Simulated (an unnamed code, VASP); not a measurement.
# Cross-check of TiPt between VASP and the unnamed code

Aim: how closely do two programs agree when they are given the same cell, functional and k mesh? The cell is taken from a series of runs on this material, whose earlier steps may have relaxed, scaled, displaced or heated it; both programs get it as it stands.

Program: the unnamed code. Level of theory: plane waves, with VASP 6.6.1 beside it; PBEsol. Results are calculated unless marked as measured.

## (1) The structure

The structure is orthorhombic, space group Cmmm (No. 65). Conventional cell: a = 6.544 Å, b = 6.716 Å, c = 2.757 Å, α = 90.00°, β = 90.00°, γ = 90.00°. Ti has 8 Pt at 2.71 to 2.77 Å and 3 Ti at 2.76 to 2.82 Å nearest. Nearest to Pt lie 8 Ti at 2.71 to 2.77 Å and 3 Pt at 2.76 to 2.83 Å. Farther neighbours are not listed.

## (2) VASP: relaxation of cell and atoms, PBEsol, pair 1

The relaxed volume is the usual yardstick between codes: in a stiff, nearly cubic crystal its relative difference is about their pressure difference at one cell divided by the bulk modulus.

Lines of VASP's logs that name or quote its potential files are left out.

File INCAR:

```
SYSTEM = TiPt
PREC = Accurate
ENCUT = 500
EDIFF = 1E-07
NELM = 120
ISMEAR = 1
SIGMA = 0.2
LREAL = .FALSE.
ALGO = Normal
GGA = PS
NBANDS = 28
LASPH = .TRUE.
LORBIT = 11
LWAVE = .FALSE.
LCHARG = .FALSE.
ISIF = 3
IBRION = 2
NSW = 80
EDIFFG = -0.005
GGA_COMPAT = .FALSE.
NELMIN = 4
KPAR = 2
```

File POSCAR:

```
TiPt
1.0
    3.2718940000     -3.3580850000      0.0000000000
    3.2718940000      3.3580850000      0.0000000000
    0.0000000000      0.0000000000      2.7570740000
Ti Pt
2 2
Direct
    0.2158469987      0.2158469987      0.5000000000
    0.7841530013      0.7841530013      0.5000000000
    0.2893407999      0.7106592001      0.0000000000
    0.7106592001      0.2893407999      0.0000000000
```

File KPOINTS:

```
Automatic mesh
0
Gamma
10 10 16
0 0 0
```

PAW data sets: Ti_sv and Pt (PBE family, release 64).

Started as:

```sh
mpirun -np 2 vasp_std
```

Numbers of over 12 decimals in the logs are rounded to 6 here.

Output:

```text
[banner, memory and clock lines left out]
running    2 mpi-ranks, on    1 nodes
 distrk:  each k-point on    1 cores,    2 groups
 distr:  one band on    1 cores,    1 groups

 POSCAR found type information on POSCAR TiPt
 POSCAR found :  2 types and       4 ions
|                                                                             |
|               ----> ADVICE to this user running VASP <----                  |
|                                                                             |
|     You enforced a specific xc type in the INCAR file but a different       |
|     [... a line on the potential file left out ...]
|     I HOPE YOU KNOW WHAT YOU ARE DOING!                                     |
|                                                                             |

 LDA part: xc-table for (Slater+PW92), standard interpolation
 POSCAR, INCAR and KPOINTS ok, starting setup
 FFT: planning ... GRIDC
 FFT: planning ... GRID_SOFT
 FFT: planning ... GRID
 WAVECAR not read
 entering main loop
       N       E                     dE             d eps       ncg     rms          rms(c)
DAV:   1     0.494983503088E+03    0.49498E+03   -0.21841E+04 15632   0.180E+03
DAV:   2     0.206987952374E+02   -0.47428E+03   -0.45930E+03 16116   0.507E+02
DAV:   3    -0.346959344221E+02   -0.55395E+02   -0.53642E+02 26996   0.146E+02
DAV:   4    -0.380970599377E+02   -0.34011E+01   -0.33732E+01 20516   0.344E+01
DAV:   5    -0.382738151711E+02   -0.17676E+00   -0.17656E+00 22884   0.658E+00    0.193E+01
DAV:   6    -0.348212138388E+02    0.34526E+01   -0.14742E+01 19972   0.333E+01    0.714E+00
DAV:   7    -0.346976628394E+02    0.12355E+00   -0.66693E+00 20124   0.165E+01    0.499E+00
DAV:   8    -0.343301661278E+02    0.36750E+00   -0.17791E+00 20072   0.982E+00    0.156E+00
DAV:   9    -0.343304790227E+02   -0.31289E-03   -0.13511E-01 21376   0.293E+00    0.561E-01
DAV:  10    -0.343288671008E+02    0.16119E-02   -0.21491E-02 20632   0.976E-01    0.118E-01
DAV:  11    -0.343289163382E+02   -0.49237E-04   -0.96039E-04 21824   0.242E-01    0.397E-02
DAV:  12    -0.343288703097E+02    0.46028E-04   -0.10461E-04 22896   0.705E-02    0.211E-02
DAV:  13    -0.343288624715E+02    0.78383E-05   -0.18366E-05 18420   0.363E-02    0.101E-02
DAV:  14    -0.343288618185E+02    0.65301E-06   -0.24537E-06 17540   0.126E-02    0.384E-03
DAV:  15    -0.343288621324E+02   -0.31392E-06   -0.37879E-07 17532   0.456E-03    0.116E-03
DAV:  16    -0.343288621278E+02    0.45920E-08   -0.29473E-08 10304   0.135E-03
   1 F= -.34328862E+02 E0= -.34329705E+02  d E =-.343289E+02
 curvature:   0.00 expect dE= 0.000E+00 dE for cont linesearch  0.000E+00
 trial: gam= 0.00000 g(F)=  0.788E-06 g(S)=  0.184E-03 ort = 0.000E+00 (trialstep = 0.100E+01)
 search vector abs. value=  0.184E-03
 bond charge predicted
       N       E                     dE             d eps       ncg     rms          rms(c)
DAV:   1    -0.343316601981E+02   -0.27981E-02   -0.75718E-02 19184   0.274E+00    0.406E-01
DAV:   2    -0.343289994708E+02    0.26607E-02   -0.12259E-02 18900   0.880E-01    0.158E-01
DAV:   3    -0.343287817606E+02    0.21771E-03   -0.25685E-03 23452   0.365E-01    0.678E-02
DAV:   4    -0.343287332867E+02    0.48474E-04   -0.73470E-04 21344   0.188E-01    0.394E-02
DAV:   5    -0.343287524656E+02   -0.19179E-04   -0.91675E-05 23180   0.498E-02    0.158E-02
DAV:   6    -0.343287804319E+02   -0.27966E-04   -0.89374E-05 22496   0.336E-02    0.155E-02
DAV:   7    -0.343287820914E+02   -0.16595E-05   -0.54514E-06 20908   0.162E-02    0.543E-03
DAV:   8    -0.343287826333E+02   -0.54192E-06   -0.11385E-06 19860   0.909E-03    0.764E-04
DAV:   9    -0.343287826621E+02   -0.28776E-07   -0.27661E-08  9796   0.128E-03
   2 F= -.34328783E+02 E0= -.34329616E+02  d E =0.794657E-04
 trial-energy change:    0.000079  1 .order    0.000079   -0.000184    0.000343
 step:   0.3498(harm=  0.3498)  dis= 0.00004  next Energy=   -34.328894 (dE=-0.322E-04)
 bond charge predicted
       N       E                     dE             d eps       ncg     rms          rms(c)
DAV:   1    -0.343301153429E+02   -0.13327E-02   -0.32056E-02 19088   0.178E+00    0.263E-01
DAV:   2    -0.343289971134E+02    0.11182E-02   -0.52056E-03 18832   0.573E-01    0.103E-01
DAV:   3    -0.343289023885E+02    0.94725E-04   -0.10737E-03 23244   0.236E-01    0.435E-02
DAV:   4    -0.343288820969E+02    0.20292E-04   -0.30667E-04 21340   0.122E-01    0.259E-02
DAV:   5    -0.343288871946E+02   -0.50977E-05   -0.39451E-05 22956   0.325E-02    0.104E-02
DAV:   6    -0.343288956109E+02   -0.84163E-05   -0.38628E-05 22596   0.221E-02    0.101E-02
DAV:   7    -0.343288954163E+02    0.19456E-06   -0.23561E-06 20584   0.109E-02    0.307E-03
DAV:   8    -0.343288952008E+02    0.21546E-06   -0.40745E-07 18176   0.540E-03    0.542E-04
DAV:   9    -0.343288951887E+02    0.12102E-07   -0.13185E-08  8940   0.897E-04
   3 F= -.34328895E+02 E0= -.34329735E+02  d E =-.330609E-04
 curvature:  -0.17 expect dE=-0.667E-06 dE for cont linesearch -0.876E-08
 trial: gam= 0.03719 g(F)=  0.101E-06 g(S)=  0.372E-05 ort =-0.304E-05 (trialstep = 0.870E+00)
 search vector abs. value=  0.385E-05
 reached required accuracy - stopping structural energy minimisation
```

Hardware: 2 MPI ranks of Intel Xeon Platinum 8488C (Sapphire Rapids), shared host.

OUTCAR, selected parts (step 2):

```text
ion  position               nearest neighbor table
   1  0.216  0.216  0.500-   3 2.71   4 2.71   3 2.71   4 2.71   3 2.77   3 2.77   4 2.77   4 2.77
                             2 2.82
   2  0.784  0.784  0.500-   3 2.71   4 2.71   3 2.71   4 2.71   3 2.77   3 2.77   4 2.77   4 2.77
                             1 2.82
   3  0.289  0.711  0.000-   1 2.71   2 2.71   1 2.71   2 2.71   1 2.77   1 2.77   2 2.77   2 2.77
                             4 2.83   4 3.31   4 3.31
   4  0.711  0.289  0.000-   1 2.71   2 2.71   1 2.71   2 2.71   1 2.77   1 2.77   2 2.77   2 2.77
                             3 2.83   3 3.31   3 3.31

  LATTYP: Found a base centered orthorhombic cell.
 ALAT       =     6.5437880000
 B/A-ratio  =     1.0263428461
 C/A-ratio  =     0.4213269134

 Subroutine GETGRP returns: Found  8 space group operations
 (whereof  8 operations were pure point group operations)

The static configuration has the point symmetry D_2h.

 Found    279 irreducible k-points:

   k-points           NKPTS =    279   k-points in BZ     NKDIM =    279   number of bands    NBANDS=     28

   dimension x,y,z NGX =    36 NGY =   36 NGZ =   20
   dimension x,y,z NGXF=    72 NGYF=   72 NGZF=   40

   ENCUT  =  500.0 eV  36.75 Ry    6.06 a.u.   8.55  8.55  5.03*2*pi/ulx,y,z

   NELECT =      44.0000    total number of electrons

 k-points in reciprocal lattice and weights: Automatic mesh
   0.00000000  0.00000000  0.00000000       0.001
   0.10000000  0.00000000  0.00000000       0.003
   0.20000000  0.00000000  0.00000000       0.003
   0.30000000  0.00000000  0.00000000       0.003
   0.40000000  0.00000000  0.00000000       0.003
   0.50000000 -0.00000000  0.00000000       0.001
   0.10000000  0.10000000  0.00000000       0.001
   0.20000000  0.10000000  0.00000000       0.003
   0.30000000  0.10000000  0.00000000       0.003
[...]
-0.40000000  0.40000000  0.50000000       0.001
   0.50000000  0.50000000  0.50000000       0.001

 average (electrostatic) potential at core
       1 -70.1714       2 -70.1714       3 -63.6743       4 -63.6743

 E-fermi :  10.7823

 k-point     1 :       0.0000    0.0000    0.0000
  band No.  band energies     occupation
    ...
     20       8.6171      2.00000
     21       9.9487      2.00000
     22      10.1426      2.00006
     23      10.5679      2.06216
     24      10.7497      1.27257
     25      11.5636     -0.00000
     26      12.4776     -0.00000
     27      13.3921     -0.00000
     28      13.5387     -0.00000

 k-point     2 :       0.1000    0.0000    0.0000
  band No.  band energies     occupation
    ...
     20       8.5401      2.00000
     21       9.9513      2.00000
     22      10.2627      2.00148
     23      10.5173      2.06822
     24      10.7184      1.51162
     25      11.5734     -0.00000
     26      12.5901     -0.00000
     27      13.3493     -0.00000
     28      13.4727     -0.00000

 k-point     3 :       0.2000    0.0000    0.0000
  band No.  band energies     occupation
    ...
     20       8.5921      2.00000
     21       9.7884      2.00000
     22      10.4041      2.02235
     23      10.5783      2.05425
     24      10.6915      1.68791
     25      11.5930     -0.00000
     26      12.7866     -0.00000
     27      13.2037     -0.00000
     28      13.2449     -0.00000

  Total        0.0094438     -0.0105933      0.0103306      0.0000000      0.0000000      0.0000000
  in kB        0.2499594     -0.2803848      0.2734336      0.0000000      0.0000000      0.0000000
  external PRESSURE =       0.0810027 kB  Pullay stress =       0.0000000 kB

  energy-cutoff  :      500.00
  volume of cell :       60.53
      direct lattice vectors                 reciprocal lattice vectors
     3.271102274 -3.356811266  0.000000000     0.152853674 -0.148950882  0.000000000
     3.271102274  3.356811266  0.000000000     0.152853674  0.148950882  0.000000000
     0.000000000  0.000000000  2.756352613     0.000000000  0.000000000  0.362798285

 POSITION                                       TOTAL-FORCE (eV/Angst)
 -----------------------------------------------------------------------------------
      1.41216      0.00000      1.37818        -0.000781      0.000000     -0.000000
      5.13004      0.00000      1.37818         0.000781      0.000000      0.000000
      3.27110      1.41427      0.00000         0.000000      0.000658      0.000000
      3.27110     -1.41427      0.00000         0.000000     -0.000658     -0.000000
 -----------------------------------------------------------------------------------
    total drift:                                0.000000      0.000000      0.000000

  FREE ENERGIE OF THE ION-ELECTRON SYSTEM (eV)
  ---------------------------------------------------
  free  energy   TOTEN  =       -34.3288951887 eV

  energy  without entropy=      -34.3314149753  energy(sigma->0) =      -34.32973512

 reached required accuracy - stopping structural energy minimisation

 total charge
# of ion       s       p       d       tot
------------------------------------------
    1        2.221   6.164   1.888  10.273
    2        2.221   6.164   1.888  10.273
    3        0.785   0.690   8.009   9.483
    4        0.785   0.690   8.009   9.483
--------------------------------------------------
tot          6.011  13.707  19.794  39.512

[... 3 further parts left out ...]
```

CONTCAR:

```
TiPt
   1.00000000000000
     3.2711022744895826   -3.3568112655718583    0.0000000000000000
     3.2711022744895826    3.3568112655718583    0.0000000000000000
     0.0000000000000000    0.0000000000000000    2.7563526128370119
  Ti              Pt
     2     2
Direct
     0.2158538582437769    0.2158538582437769    0.5000000000000000
     0.7841461417562231    0.7841461417562231    0.5000000000000000
     0.2893433932720370    0.7106566067279630    0.0000000000000000
     0.7106566067279630    0.2893433932720370    0.0000000000000000
```

(Continued in part 2 of 3.)

[Lines on the potential files, build, host, timing and source positions are cut from VASP's logs without a mark.]

[Logs are printed without paths, hosts, clocks, repeated set-up lines and the standing remarks that a program may print on its own settings, such as how far it seeks lower states.]

[Hosts, paths, dates, database ids (printed as entryN), source tags and the programs' standing remarks are cut or masked in the printed files.]

[VASP runs that did not converge can be left out without a line of their own.]
